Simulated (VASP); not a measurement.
# What goes wrong when YSi2Ir2 is relaxed with a bad input, part 2 of 2

Aim: see how common mistakes in a VASP relaxation show up, on YSi2Ir2. The starting structure is a computed structure from the Materials Project. The first relaxation on each setting starts from this cell expanded by 3 % in volume.

VASP 6.6.1.

Results so far: reference 16.18 Å³ an atom; too few electronic steps 16.18 Å³ an atom.

### Step 5. Relaxation with a smearing far too wide

Level of this step: PBEsol; plane waves and PAW (Ir, Y_sv, Si) (VASP).

A slip made on purpose: a smearing far too wide. Against step 2 the input has ISMEAR = 0 and SIGMA = 2 (also changed: NELM).

INCAR

```
SYSTEM = YSi2Ir2
PREC = Accurate
ENCUT = 450
EDIFF = 1E-06
NELM = 60
ISMEAR = 0
SIGMA = 2
LREAL = .FALSE.
ALGO = Normal
GGA = PS
NBANDS = 24
LASPH = .TRUE.
LORBIT = 11
LWAVE = .FALSE.
LCHARG = .FALSE.
KPAR = 8
IBRION = 2
NSW = 50
ISIF = 3
EDIFFG = -0.006
```

POSCAR

```
YSi2Ir2
1.0
   -2.0542043477      2.0542043477      5.0120035472
    2.0542043477     -2.0542043477      5.0120035472
    2.0542043477      2.0542043477     -5.0120035472
Ir Y Si
2 1 2
Direct
    0.2500000000      0.7500000000      0.5000000000
    0.7500000000      0.2500000000      0.5000000000
    0.0000000000      0.0000000000      0.0000000000
    0.3780129400      0.3780129400      0.0000000000
    0.6219870600      0.6219870600      0.0000000000
```

KPOINTS

```
Automatic mesh
0
Gamma
10 10 10
0 0 0
```

The projector-augmented-wave data sets are Ir, Y_sv and Si (PBE family, release 64).

The run is started by

```
$ mpirun -np 8 vasp_std
```

The log of the run:

```text
[... set-up lines as in an earlier step ...]
 entering main loop
       N       E                     dE             d eps       ncg     rms          rms(c)
DAV:   1     0.232730139652E+03    0.23273E+03   -0.15319E+04  4896   0.130E+03
DAV:   2    -0.273059166989E+02   -0.26004E+03   -0.24858E+03  4928   0.364E+02
DAV:   3    -0.471862166752E+02   -0.19880E+02   -0.19274E+02  7048   0.825E+01
DAV:   4    -0.479877468022E+02   -0.80153E+00   -0.79742E+00  7776   0.183E+01
[...]
DAV:  19    -0.457063538224E+02   -0.24625E-05   -0.24167E-05  3384   0.882E-04    0.669E-04
DAV:  20    -0.457063549105E+02   -0.10882E-05   -0.10846E-05  3240   0.851E-04    0.314E-04
DAV:  21    -0.457063554920E+02   -0.58147E-06   -0.57801E-06  3120   0.423E-04
 -----------------------------------------------------------------------------
|                                                                             |
|           W    W    AA    RRRRR   N    N  II  N    N   GGGG   !!!           |
|           W    W   A  A   R    R  NN   N  II  NN   N  G    G  !!!           |
[...]
|     Your highest band is occupied at some k-points! Unless you are          |
[... from here on, the cycles between the ionic steps are left out ...]
   2 F= -.45705235E+02 E0= -.43366353E+02  d E =0.111999E-02
[...]
|     Your highest band is occupied at some k-points! Unless you are          |
   3 F= -.45716579E+02 E0= -.43331223E+02  d E =-.102232E-01
   4 F= -.45720404E+02 E0= -.43322805E+02  d E =-.382576E-02
   5 F= -.45720406E+02 E0= -.43322651E+02  d E =-.382745E-02
   6 F= -.45720963E+02 E0= -.43320211E+02  d E =-.556406E-03
   7 F= -.45721068E+02 E0= -.43317435E+02  d E =-.661654E-03
   8 F= -.45721079E+02 E0= -.43318058E+02  d E =-.673119E-03
   9 F= -.45721011E+02 E0= -.43326508E+02  d E =0.685065E-04
  10 F= -.45721144E+02 E0= -.43321724E+02  d E =-.647177E-04
  11 F= -.45721144E+02 E0= -.43321575E+02  d E =-.647036E-04
  12 F= -.45721128E+02 E0= -.43319942E+02  d E =-.488253E-04
  13 F= -.45721143E+02 E0= -.43321461E+02  d E =-.635958E-04
  14 F= -.45721148E+02 E0= -.43321584E+02  d E =-.517691E-05
 trial-energy change:   -0.000005  1 .order   -0.000005   -0.000009    0.000000
 step:   0.8822(harm=  0.8822)  dis= 0.00036  next Energy=   -45.721147 (dE=-0.458E-05)
 reached required accuracy - stopping structural energy minimisation
```

Elapsed: 2.4 min, on 8 MPI ranks of Intel Xeon 6975P-C (Granite Rapids), shared host; peak memory 3.5 GiB.

From OUTCAR (step 5):

```text
  Total        0.0017148      0.0017148      0.0068133      0.0000000     -0.0000000      0.0000000
  in kB        0.0330266      0.0330266      0.1312237      0.0000000     -0.0000000      0.0000000
  external PRESSURE =       0.0657590 kB  Pullay stress =       0.0000000 kB

 POSITION                                       TOTAL-FORCE (eV/Angst)
 -----------------------------------------------------------------------------------
      2.03895      0.00000      2.50123        -0.000000     -0.000000      0.000000
      0.00000      2.03895      2.50123        -0.000000     -0.000000      0.000000
      0.00000      0.00000      0.00000        -0.000000     -0.000000     -0.000000
      2.03895      2.03895     -1.19824        -0.000000     -0.000000      0.001141
      2.03895      2.03895      1.19824         0.000000      0.000000     -0.001141
 -----------------------------------------------------------------------------------
    total drift:                                0.000000     -0.000000     -0.000000

  FREE ENERGIE OF THE ION-ELECTRON SYSTEM (eV)
  ---------------------------------------------------
  free  energy   TOTEN  =       -45.7211480417 eV

  energy  without entropy=      -40.9220201912  energy(sigma->0) =      -43.32158412

[... 2 parts as in an earlier step ...]

[... 2 further parts left out ...]
[key lines of the parts left out:]
E-fermi :   8.0967
```

The log as kept lacks single lines of electronic cycles.

With a smearing far too wide the cell ends at 16.637 Å³ an atom, +2.85 % from the reference.

### Step 6. Relaxation with low precision and a small cutoff

A slip made on purpose: low precision and a small cutoff. Against step 2 the input has PREC = Low and ENCUT = 200 (also changed: NELM).

INCAR, as its differences from that of step 5:

```diff
@@ -1,8 +1,8 @@
 SYSTEM = YSi2Ir2
-PREC = Accurate
-ENCUT = 450
+PREC = Low
+ENCUT = 200
 EDIFF = 1E-06
 NELM = 60
-ISMEAR = 0
-SIGMA = 2
+ISMEAR = 1
+SIGMA = 0.15
 LREAL = .FALSE.
```

POSCAR is that of step 5.

KPOINTS is that of step 5.

The run is started by

```
$ mpirun -np 8 vasp_std
```

The log of the run:

```text
[... set-up lines as in an earlier step ...]
 entering main loop
       N       E                     dE             d eps       ncg     rms          rms(c)
DAV:   1     0.101450195866E+03    0.10145E+03   -0.94993E+03  4920   0.685E+02
DAV:   2    -0.393495657277E+02   -0.14080E+03   -0.13573E+03  5720   0.239E+02
DAV:   3    -0.456482395801E+02   -0.62987E+01   -0.61873E+01  7288   0.430E+01
DAV:   4    -0.458267129496E+02   -0.17847E+00   -0.17831E+00  6848   0.707E+00
[...]
DAV:  11    -0.434240843165E+02    0.54345E-04   -0.55801E-04  6936   0.148E-01    0.934E-02
DAV:  12    -0.434240791041E+02    0.52124E-05   -0.60041E-05  6640   0.522E-02    0.214E-02
DAV:  13    -0.434240784955E+02    0.60858E-06   -0.53824E-06  6792   0.141E-02
   1 F= -.43424078E+02 E0= -.43423308E+02  d E =-.434241E+02
[... from here on, the cycles between the ionic steps are left out ...]
   2 F= -.42635807E+02 E0= -.42634640E+02  d E =0.788271E+00
   3 F= -.43570794E+02 E0= -.43569999E+02  d E =-.146716E+00
   4 F= -.43571050E+02 E0= -.43570251E+02  d E =-.146972E+00
   5 F= -.43571019E+02 E0= -.43570218E+02  d E =-.146941E+00
   6 F= -.43575602E+02 E0= -.43574718E+02  d E =-.458257E-02
   7 F= -.43575602E+02 E0= -.43574718E+02  d E =-.458311E-02
   8 F= -.43575501E+02 E0= -.43574614E+02  d E =0.100962E-03
   9 F= -.43575636E+02 E0= -.43574751E+02  d E =-.336929E-04
[...]
reached required accuracy - stopping structural energy minimisation
```

The job ended after 27 s (8 MPI ranks; peak memory 1.3 GiB; 3.5 min of CPU time).

From OUTCAR (step 6):

```text
  Total       -0.0078558     -0.0078558      0.0173445      0.0000000     -0.0000000      0.0000000
  in kB       -0.1568862     -0.1568862      0.3463807      0.0000000     -0.0000000      0.0000000
  external PRESSURE =       0.0108694 kB  Pullay stress =       0.0000000 kB

 POSITION                                       TOTAL-FORCE (eV/Angst)
 -----------------------------------------------------------------------------------
      2.01643     -0.00000      2.46640        -0.000000     -0.000000     -0.000000
     -0.00000      2.01643      2.46640        -0.000000     -0.000000      0.000000
      0.00000      0.00000     -0.00000        -0.000000     -0.000000      0.000000
      0.00000      0.00000      3.73986         0.000000      0.000000      0.000715
      0.00000      0.00000      6.12575         0.000000      0.000000     -0.000715
 -----------------------------------------------------------------------------------
    total drift:                               -0.000000     -0.000000      0.000000

  FREE ENERGIE OF THE ION-ELECTRON SYSTEM (eV)
  ---------------------------------------------------
  free  energy   TOTEN  =       -43.5756359457 eV

  energy  without entropy=      -43.5729807584  energy(sigma->0) =      -43.57475088

[... 2 parts as in an earlier step ...]

[... 2 further parts left out ...]
[key lines of the parts left out:]
E-fermi :   8.4741
```

With low precision and a small cutoff the cell ends at 16.045 Å³ an atom, -0.81 % from the reference.

### Step 7. All runs side by side

```tsv
run	ended	volume (Å³/atom)	change (%)	pressure left (GPa)	core minutes
reference	converged	16.177	-	0.0	18.2
a cutoff far too low	stopped by VASP	-	-	-	1.09
too few electronic steps	converged	16.179	0.01	-0.02	14.0
a smearing far too wide	converged	16.637	2.85	0.01	18.8
low precision and a small cutoff	converged	16.045	-0.81	0.0	3.6
```

Core minutes are wall time times ranks, summed over the relaxations behind a row (those for a bulk modulus apart), on shared hosts.

### Step 8. Results

```
volume of the reference                                        : 16.18 Å³/atom
volume against the reference, too few electronic steps         : +0.01 %
volume against the reference, a smearing far too wide          : +2.85 %
volume against the reference, low precision and a small cutoff : -0.81 %
run with a cutoff far too low                                  : stopped by VASP
```

In words: VASP stopped by itself in the run with a cutoff far too low. Finished, but with signs in the output that stand out against the reference: too few electronic steps, with the volume changed by less than 0.1 % (signs: warnings that the electronic loop ran out of cycles, -72.3 GPa at the first ionic step (of the first relaxations, not shown; reference: -8.1 GPa) and an energy that rises by up to 50.0 eV an atom on the way); a smearing far too wide, with the volume changed by +2.8 % (signs: a warning that the highest band is occupied, -2.1 GPa at the first ionic step (of the first relaxations, not shown; reference: -8.1 GPa) and a large entropy term in the energy); low precision and a small cutoff, with the volume changed by -0.8 % (signs: an energy that rises by up to 0.2 eV an atom on the way). The reference was restarted once and the runs with a slip weren't, so their cells may not have settled fully. Further runs on this material are not shown.

[Lines on the potential files, build, host, timing and source positions are cut from VASP's logs without a mark.]

[Logs are printed without paths, hosts, clocks, repeated set-up lines and the standing remarks that a program may print on its own settings, such as how far it seeks lower states.]

[Hosts, paths, dates, database ids (printed as entryN), source tags and the programs' standing remarks are cut or masked in the printed files.]
